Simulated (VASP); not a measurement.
# CdGeAs2: convergence with the speed settings and number of MPI ranks

How sensitive are energy, pressure and forces of CdGeAs2 to the speed settings and number of MPI ranks? The series runs use PBE. The speed settings tried: KPAR = 1, NCORE = 1; KPAR = 1, NCORE = 2; KPAR = 1, NCORE = 8; KPAR = 2, NCORE = 1; KPAR = 2, NCORE = 4; KPAR = 8, NCORE = 1; LREAL = Auto; NSIM = 1; NSIM = 8; ALGO = Fast; ISYM = 0; PREC = Normal; LPLANE = .FALSE.. The number of MPI ranks tried: 1 ranks; 2 ranks; 4 ranks; 8 ranks. The start is a computed cell from the Materials Project.

Method: PBE; plane waves and PAW (Cd, Ge_d, As), in VASP 6.6.1.

This is a report of a sequence of runs, with most program output left out.

### Step 1. Starting point

Symmetry: I-42d, No. 122, tetragonal system. Conventional cell: a = 5.978 Å, b = 5.978 Å, c = 11.329 Å, α = 90.00°, β = 90.00°, γ = 90.00°. Cd has 4 As at 2.65 Å nearest. Nearest to Ge lie 4 As at 2.45 Å. Nearest to As lie 2 Ge at 2.45 Å and 2 Cd at 2.65 Å. Farther neighbours are not listed.

### Step 2. Speed settings: KPAR = 1, NCORE = 1

KPAR splits the ranks over k-points and NCORE shares a band among ranks; these and NSIM or LPLANE change the time, not the physics, while LREAL, PREC, ALGO and ISYM can move both. PBE, the usual starting point, adds the gradient of the density.

The input, INCAR:

```
SYSTEM = CdGeAs2
PREC = Accurate
ENCUT = 410
EDIFF = 1E-06
NELM = 100
ISMEAR = -1
SIGMA = 0.05
LREAL = .FALSE.
ALGO = Normal
GGA = PE
NBANDS = 44
LORBIT = 11
LWAVE = .FALSE.
LCHARG = .FALSE.
KPAR = 1
NCORE = 1
ISIF = 2
```

The input, POSCAR:

```
CdGeAs2
1.0
   -2.9888745628      2.9888745628      5.6642966801
    2.9888745628     -2.9888745628      5.6642966801
    2.9888745628      2.9888745628     -5.6642966801
Cd Ge As
2 2 4
Direct
    0.2500000000      0.7500000000      0.5000000000
    0.5000000000      0.5000000000      0.0000000000
    0.0000000000      0.0000000000      0.0000000000
    0.7500000000      0.2500000000      0.5000000000
    0.8750000000      0.3462175700      0.9712175700
    0.6537824300      0.6250000000      0.5287824300
    0.3750000000      0.9037824300      0.0287824300
    0.0962175700      0.1250000000      0.4712175700
```

The input, KPOINTS:

```
Automatic mesh
0
Gamma
6 6 6
0 0 0
```

PAW data sets: Cd, Ge_d and As (PBE family, release 64).

Launch:

```console
> mpirun -np 8 vasp_std
```

Elapsed: 87 s, on 8 MPI ranks of AMD EPYC 7R43, shared host; peak memory 1.4 GiB.

The gap is read on the k-mesh alone, so it is an upper bound where the band edges lie off the mesh. Spin-orbit coupling is off here; it would split degenerate levels, and it lifts a valence top of As and Ge p states by about 0.1 eV.

This step gave:

```yaml
electronic_steps: 15
electrons: 72
bands: 48
irreducible_k_points: 30
symmetry_operations: 8
free_energy_toten: -29.89 eV
energy_at_zero_smearing: -29.89 eV
fermi_energy: 3.012 eV
pressure: 2.134 GPa
metallic: no
valence_top_at_k: 0.1667, 0, 0
conduction_bottom_at_k: 0, 0, 0
least_direct_gap_at_k: 0, 0, 0
gap_on_the_k_mesh: 0.1890 eV
least_direct_gap_on_the_k_mesh: 0.2122 eV
```

The series starts at -3.7364 eV an atom and 2.13 GPa, after 15 cycles in 87 s.

### Step 3. Speed settings: KPAR = 1, NCORE = 2

Changes to INCAR since step 2:

```diff
@@ -15,3 +15,3 @@
 KPAR = 1
-NCORE = 1
+NCORE = 2
 ISIF = 2
```

POSCAR is that of step 2.

KPOINTS is that of step 2.

Launch:

```console
> mpirun -np 8 vasp_std
```

The job ended after 61 s (8 MPI ranks; peak memory 1.1 GiB).

Against the first of the series the energy stays within 0.01 meV an atom and the pressure within 0.01 GPa, after 15 cycles in 61 s.

### Step 4. Speed settings: KPAR = 1, NCORE = 8

Changes to INCAR since step 3:

```diff
@@ -15,3 +15,3 @@
 KPAR = 1
-NCORE = 2
+NCORE = 8
 ISIF = 2
```

POSCAR is that of step 3.

KPOINTS is that of step 3.

Launch:

```console
> mpirun -np 8 vasp_std
```

The job ended after 63 s (8 MPI ranks; peak memory 0.94 GiB).

Against the first of the series the energy stays within 0.01 meV an atom and the pressure within 0.01 GPa, after 15 cycles in 63 s.

### Step 5. Speed settings: KPAR = 2, NCORE = 1

Changes to INCAR since step 4:

```diff
@@ -14,4 +14,4 @@
 LCHARG = .FALSE.
-KPAR = 1
-NCORE = 8
+KPAR = 2
+NCORE = 1
 ISIF = 2
```

POSCAR is that of step 4.

KPOINTS is that of step 4.

Launch:

```console
> mpirun -np 8 vasp_std
```

The job ended after 80 s (8 MPI ranks; peak memory 1.8 GiB).

Against the first of the series the energy stays within 0.01 meV an atom and the pressure within 0.01 GPa, after 15 cycles in 80 s.

### Step 6. Speed settings: KPAR = 2, NCORE = 4

Changes to INCAR since step 5:

```diff
@@ -15,3 +15,3 @@
 KPAR = 2
-NCORE = 1
+NCORE = 4
 ISIF = 2
```

POSCAR is that of step 5.

KPOINTS is that of step 5.

Launch:

```console
> mpirun -np 8 vasp_std
```

Wall time 56 s (8 MPI ranks); peak memory 1.6 GiB.

Against the first of the series the energy stays within 0.01 meV an atom and the pressure within 0.01 GPa, after 15 cycles in 56 s.

### Step 7. Speed settings: KPAR = 8, NCORE = 1

Changes to INCAR since step 6:

```diff
@@ -14,4 +14,4 @@
 LCHARG = .FALSE.
-KPAR = 2
-NCORE = 4
+KPAR = 8
+NCORE = 1
 ISIF = 2
```

POSCAR is that of step 6.

KPOINTS is that of step 6.

Launch:

```console
> mpirun -np 8 vasp_std
```

Run time: 85 s. Hardware: 8 MPI ranks; peak memory 3.3 GiB.

Against the first of the series the energy stays within 0.01 meV an atom and the pressure within 0.01 GPa, after 15 cycles in 85 s.

### Step 8. Speed settings: LREAL = Auto

Changes to INCAR since step 7:

```diff
@@ -7,3 +7,3 @@
 SIGMA = 0.05
-LREAL = .FALSE.
+LREAL = Auto
 ALGO = Normal
@@ -15,3 +15,2 @@
 KPAR = 8
-NCORE = 1
 ISIF = 2
```

POSCAR is that of step 7.

KPOINTS is that of step 7.

Launch:

```console
> mpirun -np 8 vasp_std
```

Elapsed: 1.9 min, on 8 MPI ranks; peak memory 3.1 GiB; 15 min of CPU time.

Against the first of the series the energy moves by -0.52 meV an atom and the pressure by +0.01 GPa, after 15 cycles in 1.9 min.

### Step 9. Speed settings: NSIM = 1

Changes to INCAR since step 8:

```diff
@@ -7,3 +7,3 @@
 SIGMA = 0.05
-LREAL = Auto
+LREAL = .FALSE.
 ALGO = Normal
@@ -16 +16,2 @@
 ISIF = 2
+NSIM = 1
```

POSCAR is that of step 8.

KPOINTS is that of step 8.

Launch:

```console
> mpirun -np 8 vasp_std
```

Run time: 87 s. Hardware: 8 MPI ranks; peak memory 3.2 GiB.

Against the first of the series the energy stays within 0.01 meV an atom and the pressure within 0.01 GPa, after 15 cycles in 87 s.

### Step 10. Speed settings: NSIM = 8

Changes to INCAR since step 9:

```diff
@@ -16,2 +16,2 @@
 ISIF = 2
-NSIM = 1
+NSIM = 8
```

POSCAR is that of step 9.

KPOINTS is that of step 9.

Launch:

```console
> mpirun -np 8 vasp_std
```

The job ended after 89 s (8 MPI ranks; peak memory 3.4 GiB; 12 min of CPU time).

Against the first of the series the energy stays within 0.01 meV an atom and the pressure within 0.01 GPa, after 15 cycles in 89 s.

### Step 11. Speed settings: ALGO = Fast

Changes to INCAR since step 10:

```diff
@@ -8,3 +8,3 @@
 LREAL = .FALSE.
-ALGO = Normal
+ALGO = Fast
 GGA = PE
@@ -16,2 +16 @@
 ISIF = 2
-NSIM = 8
```

POSCAR is that of step 10.

KPOINTS is that of step 10.

Launch:

```console
> mpirun -np 8 vasp_std
```

Elapsed: 97 s, on 8 MPI ranks; peak memory 3.3 GiB.

Against the first of the series the energy stays within 0.01 meV an atom; the pressure moves by -0.01 GPa, after 15 cycles in 97 s.

### Step 12. Speed settings: ISYM = 0

Changes to INCAR since step 11:

```diff
@@ -8,3 +8,3 @@
 LREAL = .FALSE.
-ALGO = Fast
+ALGO = Normal
 GGA = PE
@@ -16 +16,2 @@
 ISIF = 2
+ISYM = 0
```

POSCAR is that of step 11.

KPOINTS is that of step 11.

Launch:

```console
> mpirun -np 8 vasp_std
```

Wall time 4.4 min (8 MPI ranks); peak memory 5.8 GiB.

Against the first of the series the energy stays within 0.01 meV an atom and the pressure within 0.01 GPa, after 15 cycles in 4.4 min.

### Step 13. Speed settings: PREC = Normal

Changes to INCAR since step 12:

```diff
@@ -1,3 +1,3 @@
 SYSTEM = CdGeAs2
-PREC = Accurate
+PREC = Normal
 ENCUT = 410
@@ -16,2 +16 @@
 ISIF = 2
-ISYM = 0
```

POSCAR is that of step 12.

KPOINTS is that of step 12.

Launch:

```console
> mpirun -np 8 vasp_std
```

The job ended after 51 s (8 MPI ranks; peak memory 2.5 GiB; 6.7 min of CPU time).

Against the first of the series the energy moves by -0.07 meV an atom and the pressure by +0.01 GPa, after 15 cycles in 51 s.

### Step 14. Speed settings: LPLANE off

Changes to INCAR since step 13:

```diff
@@ -1,3 +1,3 @@
 SYSTEM = CdGeAs2
-PREC = Normal
+PREC = Accurate
 ENCUT = 410
@@ -16 +16,2 @@
 ISIF = 2
+LPLANE = .FALSE.
```

POSCAR is that of step 13.

KPOINTS is that of step 13.

Launch:

```console
> mpirun -np 8 vasp_std
```

Run time: 89 s. Hardware: 8 MPI ranks; peak memory 3.3 GiB; 12 min of CPU time.

Against the first of the series the energy stays within 0.01 meV an atom and the pressure within 0.01 GPa, after 15 cycles in 89 s.

### Step 15. The speed settings series as a table

This step: convergence of PBE results with the speed; plane waves and PAW (VASP 6.6.1).

This step runs nothing: it gathers the runs above.

Differences are taken from the run with PREC = Normal. Results of the series, by row:

```
            setting     status  energy less the reference (meV/atom)  pressure (GPa)  largest force difference (meV/Å)  gap (eV)  SCF cycles  wall time (s)
KPAR = 1, NCORE = 1  converged                               0.06782           2.134                             0.001     0.189          15             87
KPAR = 1, NCORE = 2  converged                               0.06782           2.133                             0.024    0.1891          15             61
KPAR = 1, NCORE = 8  converged                               0.06782           2.133                             0.024    0.1891          15             63
KPAR = 2, NCORE = 1  converged                               0.06782           2.133                             0.024    0.1891          15             80
KPAR = 2, NCORE = 4  converged                               0.06782           2.133                             0.024    0.1891          15             56
KPAR = 8, NCORE = 1  converged                               0.06782           2.133                             0.024    0.1891          15             85
       LREAL = Auto  converged                               -0.4508           2.139                             0.842    0.1891          15            112
           NSIM = 1  converged                               0.06781           2.132                             0.029    0.1891          15             87
           NSIM = 8  converged                               0.06782           2.136                             0.026     0.189          15             89
        ALGO = Fast  converged                               0.06783           2.122                             0.099     0.189          15             97
           ISYM = 0  converged                               0.06784           2.136                             0.057    0.1891          15          261.1
      PREC = Normal  converged                                     0           2.142                                 0     0.189          15             51
   LPLANE = .FALSE.  converged                               0.06782           2.133                             0.024    0.1891          15             89
```

### Step 16. Number of MPI ranks: 1 ranks

This step: PBE; plane waves and PAW (Cd, Ge_d, As) (VASP 6.6.1).

The same run on more MPI ranks shows how well it scales.

Changes to INCAR since step 14:

```diff
@@ -14,4 +14,2 @@
 LCHARG = .FALSE.
-KPAR = 8
 ISIF = 2
-LPLANE = .FALSE.
```

POSCAR is that of step 14.

KPOINTS is that of step 14.

Launch:

```console
> mpirun -np 1 vasp_std
```

Run time: 5.6 min. Hardware: 1 MPI rank; peak memory 0.41 GiB.

The series starts at -3.7364 eV an atom and 2.13 GPa, after 15 cycles in 5.6 min.

### Step 17. Number of MPI ranks: 2 ranks

Changes to INCAR since step 16:

```diff
@@ -14,2 +14,3 @@
 LCHARG = .FALSE.
+KPAR = 2
 ISIF = 2
```

POSCAR is that of step 16.

KPOINTS is that of step 16.

Launch:

```console
> mpirun -np 2 vasp_std
```

Wall time 3.6 min (2 MPI ranks); peak memory 0.81 GiB.

Against the first of the series the energy stays within 0.01 meV an atom and the pressure within 0.01 GPa, after 15 cycles in 3.6 min.

### Step 18. Number of MPI ranks: 4 ranks

Changes to INCAR since step 17:

```diff
@@ -14,3 +14,3 @@
 LCHARG = .FALSE.
-KPAR = 2
+KPAR = 4
 ISIF = 2
```

POSCAR is that of step 17.

KPOINTS is that of step 17.

Launch:

```console
> mpirun -np 4 vasp_std
```

Wall time 84 s (4 MPI ranks); peak memory 1.7 GiB.

Against the first of the series the energy stays within 0.01 meV an atom and the pressure within 0.01 GPa, after 15 cycles in 84 s.

### Step 19. Number of MPI ranks: 8 ranks

Changes to INCAR since step 18:

```diff
@@ -14,3 +14,3 @@
 LCHARG = .FALSE.
-KPAR = 4
+KPAR = 8
 ISIF = 2
```

POSCAR is that of step 18.

KPOINTS is that of step 18.

Launch:

```console
> mpirun -np 8 vasp_std
```

The job ended after 48 s (8 MPI ranks; peak memory 3.3 GiB).

Against the first of the series the energy stays within 0.01 meV an atom and the pressure within 0.01 GPa, after 15 cycles in 48 s.

### Step 20. The number of MPI ranks series as a table

This step: convergence of PBE results with the layout; plane waves and PAW (VASP 6.6.1).

Derived from the runs above.

Differences are taken from the run with 1 ranks. Results of the series, by row:

```
setting     status  energy less the reference (meV/atom)  pressure (GPa)  largest force difference (meV/Å)  gap (eV)  SCF cycles  wall time (s)
1 ranks  converged                                     0           2.133                                 0    0.1891          15          333.1
2 ranks  converged                                     0           2.133                                 0    0.1891          15          217.1
4 ranks  converged                                     0           2.133                                 0    0.1891          15             84
8 ranks  converged                                     0           2.133                                 0    0.1891          15             48
```

### Step 21. Outcome

```json
{
 "fastest of the speed settings": "PREC = Normal (51 s)",
 "slowest of the speed settings": "ISYM = 0 (4.4 min)",
 "spread of the pressure over the speed settings": "0.0206 GPa",
 "spread of the energy over the speed settings": "0.519 meV/atom",
 "wall time from fewest to most ranks": "5.6 min to 48 s"
}
```

What this shows: Among the speed settings, LREAL = Auto moves the energy most against PREC = Normal (-0.5 meV an atom, 0.8 meV/Å in forces), and ALGO = Fast the pressure (-0.02 GPa). No setting beats the 51 s of PREC = Normal by a fifth or more; the slowest converged run is ISYM = 0, at 4.4 min. On a shared host such times are rough. On 8 ranks the run uses the cores at 87 % of the efficiency of 1. Going from 1 ranks to 8 ranks shortens the run by a factor of 6.9; on a shared host such times are rough.

[Lines on the potential files, build, host, timing and source positions are cut from VASP's logs without a mark.]

[Logs are printed without paths, hosts, clocks, repeated set-up lines and the standing remarks that a program may print on its own settings, such as how far it seeks lower states.]

[Hosts, paths, dates, database ids (printed as entryN), source tags and the programs' standing remarks are cut or masked in the printed files.]

[A measured line is paired with the nearest computed mode of its activity, which favours agreement.]

[In band tables of VASP the shares of atoms and orbitals are scaled to a sum of 1 inside the atoms' spheres.]
